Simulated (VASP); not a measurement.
# Gap, carriers and strain in CdCl2 (P-1), part 11 of 11

Wanted: where the band edges of CdCl2 lie, how heavy the carriers are and how strain moves the gap. The start is a computed cell from the Materials Project.

VASP 6.6.1, plane waves and PAW; the level of theory is named at each step.

So far, least gap on mesh and path (eV): step 3 (bands on a dense mesh) 3.40; step 16 (k-mesh 8×8×6, points per path segment 16, strain along x 0.5 %) 3.39; step 20 (k-mesh 8×8×6, points per path segment 16, strain along y 0.5 %) 3.39; step 22 (k-mesh 8×8×6, points per path segment 16, strain along z -0.5 %) 3.39; step 24 (k-mesh 8×8×6, points per path segment 16, strain along z 0.5 %) 3.42.

## Step 27: Bands with HSE06

This step: HSE06; plane waves and PAW (Cd, Cl) (VASP 6.6.1).

A quarter of screened exact exchange corrects much of the semilocal gap error; its cost forces a coarser mesh.

INCAR

```
SYSTEM = CdCl2
PREC = Accurate
ENCUT = 400
EDIFF = 1E-06
NELM = 100
ISMEAR = 0
SIGMA = 0.02
LREAL = .FALSE.
ALGO = Normal
LHFCALC = .TRUE.
AEXX = 0.25
GGA = PE
HFSCREEN = 0.2
LASPH = .TRUE.
NBANDS = 19
PRECFOCK = Fast
LORBIT = 11
LWAVE = .FALSE.
LCHARG = .FALSE.
KPAR = 4
ISIF = 2
```

POSCAR

```
CdCl2
1.0
    3.8576180000      0.0000000000      0.0000000000
    1.9161800000      3.3483750000      0.0000000000
    0.6446740000      0.4710960000      6.1654530000
Cd Cl
1 2
Direct
    0.5000000000      0.5000000000      0.0000000000
    0.8119801272      0.8019492621      0.2241240807
    0.1880198728      0.1980507379      0.7758759193
```

KPOINTS

```
Automatic mesh
0
Gamma
4 4 4
0 0 0
```

KPOINTS_OPT

```
Line mode
8
Line-mode
Reciprocal
  0.00000000   0.00000000   0.50000000 X
  0.00000000   0.00000000   0.00000000 GAMMA

  0.00000000   0.00000000   0.00000000 GAMMA
  0.50000000   0.00000000   0.00000000 Y

  0.50000000   0.00000000   0.50000000 L
  0.00000000   0.00000000   0.00000000 GAMMA

  0.00000000   0.00000000   0.00000000 GAMMA
  0.00000000   0.50000000   0.00000000 Z

  0.00000000   0.50000000   0.50000000 N
  0.00000000   0.00000000   0.00000000 GAMMA

  0.00000000   0.00000000   0.00000000 GAMMA
  0.50000000   0.50000000   0.00000000 M

  0.50000000   0.50000000   0.50000000 R
  0.00000000   0.00000000   0.00000000 GAMMA
```

PAW data sets: Cd and Cl (LDA family, release 64).

The WAVECAR or CHGCAR of an earlier step is read.

Run with:

```sh
> mpirun -np 4 vasp_std
```

The program printed:

```text
[banner, memory and clock lines left out]
running    4 mpi-ranks, on    1 nodes
 distrk:  each k-point on    1 cores,    4 groups
 distr:  one band on    1 cores,    1 groups

 POSCAR found type information on POSCAR CdCl
 POSCAR found :  2 types and       3 ions
 [... a notice as in an earlier step ...]

 LDA part: xc-table for (Slater+PW92), standard interpolation
 found WAVECAR, reading the header
 POSCAR, INCAR and KPOINTS ok, starting setup
 FFT: planning ... GRIDC
 FFT: planning ... GRID_SOFT
 FFT: planning ... GRID
 reading WAVECAR
 the WAVECAR file was read successfully
 initial charge from wavefunction
 entering main loop
       N       E                     dE             d eps       ncg     rms          rms(c)
DAV:   1    -0.980319154021E+01   -0.98032E+01   -0.46665E-01  1380   0.601E+00    0.155E+00
DAV:   2    -0.980883099014E+01   -0.56394E-02   -0.35431E-02  1599   0.201E+00    0.919E-01
DAV:   3    -0.980762012593E+01    0.12109E-02   -0.33155E-03  1795   0.593E-01    0.561E-01
DAV:   4    -0.980745382251E+01    0.16630E-03   -0.54953E-04  1637   0.212E-01    0.348E-01
DAV:   5    -0.980742732816E+01    0.26494E-04   -0.73209E-05  1548   0.793E-02    0.211E-01
DAV:   6    -0.980741914608E+01    0.81821E-05   -0.15018E-05  1644   0.365E-02    0.128E-01
DAV:   7    -0.980741711176E+01    0.20343E-05   -0.57605E-06  1650   0.207E-02    0.775E-02
DAV:   8    -0.980741685688E+01    0.25489E-06   -0.20448E-06  1490   0.123E-02
   1 F= -.98074169E+01 E0= -.98074169E+01  d E =-.850300E-26
 Start KPOINTS_OPT (optional k-point list driver)
k-point batch [1-36\56]
       N       E                     dE             ncg
DAV:   1     0.642800832915E+03   -0.11986E+05     1376
DAV:   2    -0.622591411306E+04   -0.68687E+04     1646
DAV:   3    -0.679381748058E+04   -0.56790E+03     1549
DAV:   4    -0.680468467344E+04   -0.10867E+02     1735
DAV:   5    -0.680481325369E+04   -0.12858E+00     1810
DAV:   6    -0.680481526304E+04   -0.20093E-02     1869
DAV:   7    -0.680481530742E+04   -0.44386E-04     1827
DAV:   8    -0.680481530856E+04   -0.11389E-05     1519
DAV:   9    -0.680481530870E+04   -0.14158E-06     1289
k-point batch [37-56\56]
       N       E                     dE             ncg
DAV:   1     0.610786433115E+04   -0.56968E+04      760
DAV:   2     0.226057588701E+04   -0.38473E+04      910
DAV:   3     0.193284452306E+04   -0.32773E+03      864
DAV:   4     0.192654227953E+04   -0.63022E+01      930
DAV:   5     0.192646774510E+04   -0.74534E-01      957
DAV:   6     0.192646650773E+04   -0.12374E-02      999
DAV:   7     0.192646648210E+04   -0.25627E-04      972
DAV:   8     0.192646648147E+04   -0.63094E-06      781
```

Wall time 5.8 min (4 MPI ranks of Intel Xeon 6975P-C (Granite Rapids), shared host); peak memory 1.4 GiB; 23 min of CPU time.

Parts of OUTCAR (step 27):

```text
   k-points           NKPTS =     36   k-points in BZ     NKDIM =     64   number of bands    NBANDS=     19

   NELECT =      26.0000    total number of electrons

  exchange ACFDT corr.  =         0.00000000  see jH, gK, PRB 81, 115126

 E-fermi :  -1.6324

 k-point     1 :       0.0000    0.0000    0.0000
  band No.  band energies     occupation
    ...
      9      -2.4493      2.00000
     10      -2.4039      2.00000
     11      -2.0198      2.00000
     12      -1.9025      2.00000
     13      -1.8347      2.00000
     14       3.3766      0.00000
     15       5.9083      0.00000
     16       8.9770      0.00000
     17       9.0838      0.00000
     18      10.0066      0.00000
    ...

  Total        0.6997294      0.6856715      0.7726145      0.0084978     -0.0096384     -0.0011063
  in kB       14.0773992     13.7945759     15.5437252      0.1709614     -0.1939096     -0.0222575
  external PRESSURE =      14.4719001 kB  Pullay stress =       0.0000000 kB

 POSITION                                       TOTAL-FORCE (eV/Angst)
 -----------------------------------------------------------------------------------
      2.88690      1.67419      0.00000        -0.000000      0.000000      0.000000
      4.81348      2.79081      1.38183        -0.000057      0.006437      0.283699
      1.60500      1.02866      4.78363         0.000057     -0.006437     -0.283699
 -----------------------------------------------------------------------------------
    total drift:                               -0.000021      0.000014      0.000011

  FREE ENERGIE OF THE ION-ELECTRON SYSTEM (eV)
  ---------------------------------------------------
  free  energy   TOTEN  =        -9.8074168569 eV

  energy  without entropy=       -9.8074168569  energy(sigma->0) =       -9.80741686

[... 7 parts as in an earlier step ...]

[... 9 further parts left out ...]
```

The k-mesh is coarse for exact exchange; levels may shift by about 0.1 eV on a finer one.

Numbers from this step:

```
SCF cycles                        : 8
free energy (TOTEN)               : -9.807 eV
Fermi energy                      : -1.632 eV
pressure                          : 1.447 GPa
least gap on mesh and path        : 5.153 eV
least direct gap on mesh and path : 5.211 eV
```

Electronic bands along the path, in eV, zero at the valence-band top; v1 is the highest filled band, c1 the lowest empty one:

```
          point     v4     v3     v2     v1    c1    c2     c3     c4
              X  -0.72  -0.65  -0.08  -0.03  6.02  7.54  10.75  10.77
0.57 of the way  -0.66  -0.53  -0.08  -0.07  5.47  7.66  10.75  10.81
              Γ  -0.63  -0.24  -0.13  -0.06  5.15  7.69  10.75  10.86
0.57 of the way  -1.28  -1.22  -0.22  -0.05  6.70  8.65  10.27  11.53
              Y  -1.66  -1.50  -0.31  -0.05  6.62  8.75  10.71  11.52
      jump to L  -1.63  -1.11  -0.18  -0.06  6.36  8.39  11.03  11.22
0.43 of the way  -1.27  -1.14  -0.17  -0.07  6.75  8.30  10.43  11.44
              Γ  -0.63  -0.24  -0.13  -0.06  5.15  7.69  10.75  10.86
0.57 of the way  -1.29  -1.22  -0.24  -0.04  6.70  8.69  10.26  11.54
              Z  -1.66  -1.47  -0.36  -0.04  6.63  8.81  10.75  11.51
      jump to N  -1.62  -1.13  -0.15  -0.05  6.35  8.35  11.01  11.25
0.57 of the way  -1.07  -0.89  -0.17  -0.06  6.45  8.48   9.78  11.41
              Γ  -0.63  -0.24  -0.13  -0.06  5.15  7.69  10.75  10.86
0.43 of the way  -1.08  -0.83  -0.14  -0.06  6.32  8.55   9.71  11.38
              M  -1.71  -1.47  -0.04  -0.02  6.42  8.43  10.29  11.38
      jump to R  -1.61  -1.11  -0.41  -0.16  6.51  8.78  10.73  11.46
0.57 of the way  -1.03  -0.86  -0.32  -0.13  6.33  8.79   9.70  11.42
              Γ  -0.63  -0.24  -0.13  -0.06  5.15  7.69  10.75  10.86
```

Of the projections kept (Cd, Cl), the largest for each band there; the rest of the weight can lie on other orbitals:

```
point       v4       v3       v2       v1       c1       c2       c3       c4
    X  Cl 0.97  Cl 0.97  Cl 0.87  Cl 0.87  Cd 0.51  Cd 0.58  Cd 0.94  Cd 0.94
    Γ  Cl 0.97  Cl 0.99  Cl 0.87  Cl 0.87  Cd 0.55  Cd 0.70  Cd 0.92  Cd 0.93
    Y  Cl 0.93  Cl 0.96  Cl 0.90  Cl 0.89  Cd 0.68  Cd 0.58  Cd 0.55  Cd 0.69
    L  Cl 0.93  Cl 0.96  Cl 0.90  Cl 0.89  Cd 0.69  Cd 0.54  Cd 0.82  Cd 0.82
    Γ  Cl 0.97  Cl 0.99  Cl 0.87  Cl 0.87  Cd 0.55  Cd 0.70  Cd 0.92  Cd 0.93
    Z  Cl 0.93  Cl 0.96  Cl 0.90  Cl 0.89  Cd 0.68  Cd 0.58  Cd 0.55  Cd 0.71
```

Force by atom:

```
atom  x (eV/Å)  y (eV/Å)  z (eV/Å)   size
 Cd1     0.000     0.000     0.000  0.000
 Cl2     0.000     0.006     0.284  0.284
 Cl3     0.000    -0.006    -0.284  0.284
```

At this level the gap is 5.15 eV. Forces of up to 0.28 eV/Å remain, so this geometry is not at rest at this level.

## Step 28: Results

| Property | Result |
| --- | --- |
| gap, LDA | 3.40 eV |
| gap with spin-orbit coupling | 3.40 eV |
| gap, HSE06 without spin-orbit coupling | 5.15 eV |
| electron masses, over the table's valid entries, with spin-orbit coupling | 0.34 to 0.47 electron masses |
| hole masses, over the table's valid entries, with spin-orbit coupling | 1.2 to 4.1 electron masses |
| mean electronic dielectric constant | 3.32 |

**Reading.** In this P-1 structure the LDA gap is 3.40 eV and indirect; the smallest direct gap is 3.47 eV. Spin-orbit coupling changes the gap by -2 meV on the same mesh. HSE06, on a coarser mesh, gives 5.15 eV, 1.75 eV more. The masses of the two step lengths differ by up to 2 %, so the edges with valid masses are near parabolic there; other directions were not tested. An edge lies off the Cartesian axes of reciprocal space, where x, y and z need not be principal axes, so masses along them can mix longitudinal and transverse values. Stretching all axes by 0.5 % moves the gap by -17 meV. Where a small direct gap sets a mass, a semilocal functional that makes the gap too small makes the mass too light; phonons, excitons and temperature are left out.

[Lines on the potential files, build, host, timing and source positions are cut from VASP's logs without a mark.]

[Logs are printed without paths, hosts, clocks, repeated set-up lines and the standing remarks that a program may print on its own settings, such as how far it seeks lower states.]

[Hosts, paths, dates, database ids (printed as entryN), source tags and the programs' standing remarks are cut or masked in the printed files.]

[In band tables of VASP the shares of atoms and orbitals are scaled to a sum of 1 inside the atoms' spheres.]

[Gaps and slopes under strain along one axis are those of the sampled path and mesh points; where strain splits equal valleys, another of them can be the edge.]
